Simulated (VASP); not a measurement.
# ZrPbO3 (P2/m) in VASP: single point with PBEsol

Aim: the single point of ZrPbO3 with PBEsol.

Everything below comes from runs of VASP 6.6.1. Logs are shortened: lines on timing, memory, paths and dates and some standing lists are left out, and cuts for length are marked.

### 1 The cell of the first run

Symmetry: P2/m, No. 10, monoclinic system. Conventional cell: a = 4.031 Å, b = 4.141 Å, c = 4.142 Å, α = 90.00°, β = 91.55°, γ = 90.00°. Zr (site symmetry 2/m) has 6 O at 2.02 to 2.07 Å within 2.7 Å. Pb (site symmetry 2/m) has 12 O at 2.85 to 2.93 Å and 8 Zr at 3.52 to 3.59 Å within 3.8 Å. O (site symmetry 2/m) has 2 Zr at 2.07 Å within 2.7 Å. O (site symmetry 2/m) has 2 Zr at 2.02 Å within 2.7 Å. Within 2.7 Å of O (site symmetry 2/m) lie 2 Zr at 2.07 Å.

### 2 Single point, PBEsol (engineering shear strain xz -0.0267, normal strain along z -0.0267)

INCAR

```
PREC = Accurate
ENCUT = 600
EDIFF = 1E-6
ISMEAR = 0
SIGMA = 0.05
LREAL = F
LASPH = T
NELM = 120
ALGO = Normal
ISIF = 2
LWAVE = F
LCHARG = F
GGA = PS
NBANDS = 30
GGA_COMPAT = F
```

KPOINTS

```
Automatic mesh
0
Gamma
  8 8 8
```

POSCAR

```
ZrPbO3
1.0
    4.1411569010      0.0000000000     -0.0552844446
    0.0000000000      4.1411569010      0.0000000000
   -0.0552844446      0.0000000000      4.0305880117
Zr Pb O
1 1 3
Direct
    0.0000000000      0.0000000000      0.0000000000
    0.5000000000      0.5000000000      0.5000000000
    0.5000000000      0.0000000000      0.0000000000
    0.0000000000      0.0000000000      0.5000000000
    0.0000000000      0.5000000000      0.0000000000
```

Potentials or basis: VASP PAW PBE potentials, release 64 (Zr_sv, Pb_d, O).

Launch:

```console
$ cat potpaw_PBE.64/Zr_sv/POTCAR potpaw_PBE.64/Pb_d/POTCAR potpaw_PBE.64/O/POTCAR > POTCAR
$ mpirun -np 1 vasp_std > vasp.out
```

OUTCAR:

```text
PREC = Accurate
   ENCUT = 600
   EDIFF = 1E-6
   ISMEAR = 0
   LREAL = F
   LASPH = T
   NELM = 120
   ISIF = 2
   GGA = PS

 ion  position               nearest neighbor table
   1  0.000  0.000  0.000-   4 2.02   4 2.02   5 2.07   5 2.07   3 2.07   3 2.07   2 3.52   2 3.52
                             2 3.52   2 3.52   2 3.59   2 3.59   2 3.59   2 3.59
   2  0.500  0.500  0.500-   5 2.85   5 2.85   3 2.89   3 2.89   3 2.89   3 2.89   4 2.93   4 2.93
                             4 2.93   4 2.93   5 2.93   5 2.93   1 3.52   1 3.52   1 3.52   1 3.52
   3  0.500  0.000  0.000-   1 2.07   1 2.07   2 2.89   2 2.89   2 2.89   2 2.89
   4  0.000  0.000  0.500-   1 2.02   1 2.02   2 2.93   2 2.93   2 2.93   2 2.93
   5  0.000  0.500  0.000-   1 2.07   1 2.07   2 2.85   2 2.85   2 2.93   2 2.93

  LATTYP: Found a simple monoclinic cell.
 ALAT       =     4.0309671408
 B/A-ratio  =     1.0273358121
 C/A-ratio  =     1.0274273552
 COS(beta)  =    -0.0270612661

  Lattice vectors:

 A1 = (  -0.0552844446,   0.0000000000,   4.0305880117)
 A2 = (   0.0000000000,  -4.1411569010,   0.0000000000)
 A3 = (   4.1411569010,   0.0000000000,  -0.0552844446)

Analysis of symmetry for initial positions (statically):
=====================================================================
 Subroutine PRICEL returns:
 Original cell was already a primitive cell.

 Routine SETGRP: Setting up the symmetry group for a
 simple monoclinic supercell.

 Subroutine GETGRP returns: Found  4 space group operations
 (whereof  4 operations were pure point group operations)
 out of a pool of  4 trial point group operations.

The static configuration has the point symmetry C_2h.

Analysis of symmetry for dynamics (positions and initial velocities):
=====================================================================
 Subroutine PRICEL returns:
 Original cell was already a primitive cell.

 Routine SETGRP: Setting up the symmetry group for a
 simple monoclinic supercell.

 Subroutine GETGRP returns: Found  4 space group operations
 (whereof  4 operations were pure point group operations)
 out of a pool of  4 trial point group operations.

The dynamic configuration has the point symmetry C_2h.

 Subroutine INISYM returns: Found  4 space group operations
 (whereof  4 operations are pure point group operations),
 and found     1 'primitive' translations

----------------------------------------------------------------------------------------

                                     Primitive cell

  volume of cell :      69.1086

  direct lattice vectors                    reciprocal lattice vectors
     4.141156901  0.000000000 -0.055284445     0.241522639  0.000000000  0.003312778
     0.000000000  4.141156901  0.000000000     0.000000000  0.241478414  0.000000000
    -0.055284445  0.000000000  4.030588012     0.003312778  0.000000000  0.248148196

  length of vectors
     4.141525908  4.141156901  4.030967141     0.241545358  0.241478414  0.248170308

  position of ions in fractional coordinates (direct lattice)
     0.000000000  0.000000000  0.000000000
     0.500000000  0.500000000  0.500000000
     0.500000000  0.000000000  1.000000000
     1.000000000  0.000000000  0.500000000
     0.000000000  0.500000000  0.000000000

  ion indices of the primitive-cell ions
   primitive index   ion index
                 1           1
                 2           2
                 3           3
                 4           4
                 5           5

----------------------------------------------------------------------------------------

 KPOINTS: Automatic mesh

Automatic generation of k-mesh.
 Grid dimensions read from file:
 generate k-points for:    8    8    8

 Generating k-lattice:

  Cartesian coordinates                     Fractional coordinates (reciprocal lattice)
     0.030190330  0.000000000  0.000414097     0.125000000  0.000000000 -0.000000000
     0.000000000  0.030184802  0.000000000     0.000000000  0.125000000  0.000000000
     0.000414097  0.000000000  0.031018525    -0.000000000  0.000000000  0.125000000

  Length of vectors
     0.030193170  0.030184802  0.031021289

  Shift w.r.t. Gamma in fractional coordinates (k-lattice)
     0.000000000  0.000000000  0.000000000

 Subroutine IBZKPT returns following result:
 ===========================================

 Found    170 irreducible k-points:

 Following reciprocal coordinates:
            Coordinates               Weight
  0.000000  0.000000  0.000000      1.000000
  0.125000  0.000000 -0.000000      2.000000
  0.250000  0.000000 -0.000000      2.000000
  0.375000  0.000000 -0.000000      2.000000
  0.500000  0.000000 -0.000000      1.000000
  0.000000  0.125000  0.000000      2.000000
[... 16 lines left out ...]
  0.250000  0.500000 -0.000000      2.000000
  0.375000  0.500000 -0.000000      2.000000
 [... further k-points ...]
   k-points           NKPTS =    170   k-points in BZ     NKDIM =    170   number of bands    NBANDS=     30
   number of dos      NEDOS =    301   number of ions     NIONS =      5
   total plane-waves  NPLWV =  41472
   dimension x,y,z NGX =    36 NGY =   36 NGZ =   32
   dimension x,y,z NGXF=    72 NGYF=   72 NGZF=   64
   ions per type =               1   1   3
   NGX,Y,Z   is equivalent  to a cutoff of  14.45, 14.45, 13.20 a.u.
   NGXF,Y,Z  is equivalent  to a cutoff of  28.90, 28.90, 26.40 a.u.
 SYSTEM =  unknown system
   PREC   = accura    normal or accurate (medium, high low for compatibility)
   ISTART =      0    job   : 0-new  1-cont  2-samecut
   ICHARG =      2    charge: 1-file 2-atom 10-const
   ISPIN  =      1    spin polarized calculation?
   LNONCOLLINEAR =      F non collinear calculations
   LSORBIT =      F    spin-orbit coupling
   LASPH  =      T    aspherical Exc in radial PAW
   ENCUT  =  600.0 eV  44.10 Ry    6.64 a.u.   8.27  8.27  8.05*2*pi/ulx,y,z
   NELM   =    120;   NELMIN=  2; NELMDL= -5     # of ELM steps
   EDIFF  = 0.1E-05   stopping-criterion for ELM
   LREAL  =      F    real-space projection
[... 7 lines left out ...]
   TEBEG  =    0.0;   TEEND  =   0.0 temperature during run
   PSTRESS=    0.0 pullay stress
   NELECT =      44.0000    total number of electrons
   NUPDOWN=      -1.0000    fix difference up-down
   EMIN   =  10.00;   EMAX   =-10.00  energy-range for DOS
   EFERMI =   0.00;   METHOD = LEGACY
   ISMEAR =     0;   SIGMA  =   0.05  broadening in eV -4-tet -1-fermi 0-gaus
   EFERMI_NEDOS =   21; number of points for ismear=-14 and -15
   IALGO  =     38    algorithm
   IMIX   =      4    mixing-type and parameters
     AMIX     =   0.40;   BMIX     =  1.00
     AMIX_MAG =   1.60;   BMIX_MAG =  1.00
  volume/ion in A,a.u.               =      13.82        93.27
  Fermi-wavevector in a.u.,A,eV,Ry     =   1.408364  2.661422 26.987016  1.983490
  Thomas-Fermi vector in A             =   2.530529
   LORBIT       =      0    0 simple, 1 ext, 2 COOP (PROOUT), +10 PAW based schemes
   GGA     = PS    functional components
   LHFCALC =     F    Hartree Fock is set to
   AEXX    =    0.0000 exact exchange contribution
   IVDW    =     0    specifies the selected vdW correction
   LEPSILON=     F    determine dielectric tensor
   LRPA    =     F    only Hartree local field effects (RPA)
 non-spin polarized calculation
 Gauss-broadening in eV      SIGMA  =   0.05
  energy-cutoff  :      600.00
  volume of cell :       69.11
 maximum number of plane-waves:      2325
 NGX is ok and might be reduce to    36
   NGX = 17   NGY = 17   NGZ = 17

 number of electron      44.0000002 magnetization

 Free energy of the ion-electron system (eV)
  ---------------------------------------------------
  ext. energy  EPLUGINS =         0.00000000
  ---------------------------------------------------
  free energy    TOTEN  =       -41.02877173 eV

  energy without entropy =      -41.02877173  energy(sigma->0) =      -41.02877173

 E-fermi :   6.0017     XC(G=0): -11.4222

 val. band max:        5.7946707018   @ k =  -0.0000   0.0000   0.5000
 cond. band min:       7.9636762396   @ k =  -0.0000   0.0000   0.5000
 fundamental gap:      2.1690055377
 Fermi energy:         6.0016605361

 k-point     1 :       0.0000    0.0000    0.0000
  band No.  band energies     occupation
      1     -40.9070      2.00000
      2     -19.2369      2.00000
      3     -19.1756      2.00000
      4     -19.1733      2.00000
      5     -11.1651      2.00000
      6     -10.7388      2.00000
[... 22 lines left out ...]
     29      13.4170      0.00000
     30      13.8086      0.00000

 k-point     2 :       0.1250    0.0000   -0.0000
  band No.  band energies     occupation
      1     -40.9064      2.00000
      2     -19.2395      2.00000
      3     -19.2181      2.00000
      4     -19.1745      2.00000
      5     -11.1017      2.00000
      6     -10.7076      2.00000
[... 22 lines left out ...]
     29      13.6784      0.00000
     30      14.1602      0.00000

 k-point     3 :       0.2500    0.0000   -0.0000
  band No.  band energies     occupation
      1     -40.9049      2.00000
      2     -19.3366      2.00000
      3     -19.2313      2.00000
      4     -19.1720      2.00000
      5     -10.9954      2.00000
      6     -10.6438      2.00000
[... 22 lines left out ...]
     29      13.7833      0.00000
     30      15.2376      0.00000

 k-point     4 :       0.3750    0.0000   -0.0000
  band No.  band energies     occupation
      1     -40.9034      2.00000
      2     -19.4433      2.00000
      3     -19.2291      2.00000
      4     -19.1694      2.00000
      5     -10.9199      2.00000
      6     -10.5709      2.00000
[... 616 lines left out ...]
     29      14.2574      0.00000
     30      16.5628      0.00000

 k-point    23 :       0.2500    0.5000   -0.0000
  band No.  band energies     occupation
      1     -40.9007      2.00000
      2     -19.4812      2.00000
      3     -19.3264      2.00000
      4     -19.2235      2.00000
      5     -10.9028      2.00000
      6     -10.0341      2.00000
[... 22 lines left out ...]
     29      14.8739      0.00000
     30      17.1493      0.00000

 k-point    24 :       0.3750    0.5000   -0.0000
  band No.  band energies     occupation
      1     -40.8992      2.00000
      2     -19.4767      2.00000
      3     -19.4314      2.00000
      4     -19.2210      2.00000
      5     -10.9474      2.00000
      6      -9.9294      2.00000
[... 22 lines left out ...]
     29      15.0778      0.00000
     30      17.8686      0.00000

 [... further k-points ...]

------------------------ aborting loop because EDIFF is reached ----------------------------------------

  FORCE on cell =-STRESS in cart. coord.  units (eV):
  Direction    XX          YY          ZZ          XY          YZ          ZX
  --------------------------------------------------------------------------------------
  -------------------------------------------------------------------------------------
  Total        1.1874998      1.1840146      4.4443147      0.0000000      0.0000000      0.7586834
  in kB       27.5303584     27.4495608    103.0346110      0.0000000      0.0000000     17.5889085
  external PRESSURE =      52.6715101 kB  Pullay stress =       0.0000000 kB

 VOLUME and BASIS-vectors are now :
 -----------------------------------------------------------------------------
  energy-cutoff  :      600.00
  volume of cell :       69.11
      direct lattice vectors                 reciprocal lattice vectors
     4.141156901  0.000000000 -0.055284445     0.241522639  0.000000000  0.003312778
     0.000000000  4.141156901  0.000000000     0.000000000  0.241478414  0.000000000
    -0.055284445  0.000000000  4.030588012     0.003312778  0.000000000  0.248148196

 POSITION                                       TOTAL-FORCE (eV/Angst)
 -----------------------------------------------------------------------------------
      0.00000      0.00000      0.00000         0.000000      0.000000     -0.000000
      2.04294      2.07058      1.98765        -0.000000      0.000000     -0.000000
      2.07058      0.00000     -0.02764         0.000000      0.000000     -0.000000
     -0.02764      0.00000      2.01529        -0.000000      0.000000     -0.000000
      0.00000      2.07058      0.00000        -0.000000      0.000000      0.000000
 -----------------------------------------------------------------------------------
    total drift:                                0.000000      0.000000     -0.000000

  FREE ENERGIE OF THE ION-ELECTRON SYSTEM (eV)
  ---------------------------------------------------
  free  energy   TOTEN  =       -41.0287717256 eV

  energy  without entropy=      -41.0287717256  energy(sigma->0) =      -41.02877173
```

Wall time 9.6 min (1 thread of Oxide Virtual Turin-like, shared host); peak memory 0.47 GiB.

Results:

```
Free energy            : -41.0288 eV
Pressure               : 5.3 GPa
Band gap on the k mesh : 2.17 eV
```

Levels at points of the mesh, in eV from the valence-band top:
```tsv
k point	band 19	band 20	band 21	band 22	band 23	band 24	band 25	band 26
(0.00, 0.00, 0.00)	-1.14	-0.51	-0.51	-0.36	3.58	3.66	3.68	6.46
(0.50, 0.00, 0.00)	-1.47	-0.56	-0.42	-0.11	2.34	3.69	5.05	5.16
(0.00, 0.50, 0.00)	-1.47	-0.57	-0.39	-0.11	2.30	3.75	5.02	5.18
(0.50, 0.50, 0.00)	-2.19	-1.47	-0.66	-0.17	4.35	4.36	4.46	5.89
(0.00, 0.00, 0.50)	-1.45	-0.56	-0.56	0.00	2.17	3.64	5.11	5.13
(0.50, 0.00, 0.50)	-2.25	-1.78	-0.88	-0.09	4.20	4.36	4.63	5.86
(0.00, 0.50, 0.50)	-2.28	-1.76	-0.87	-0.10	4.20	4.41	4.57	5.88
(0.50, 0.50, 0.50)	-3.66	-0.21	-0.14	-0.13	5.59	5.75	5.87	7.22
```

Caveat: the cell differs from its parent crystal (engineering shear strain xz -0.0267, normal strain along z -0.0267); the stress differs along the axes, from 3 to 10 GPa; the PAW data sets were made with another functional, which shifts forces and pressure a little; spin-orbit coupling is left out, which moves the levels of the heavy elements. A k mesh can miss the band edges.
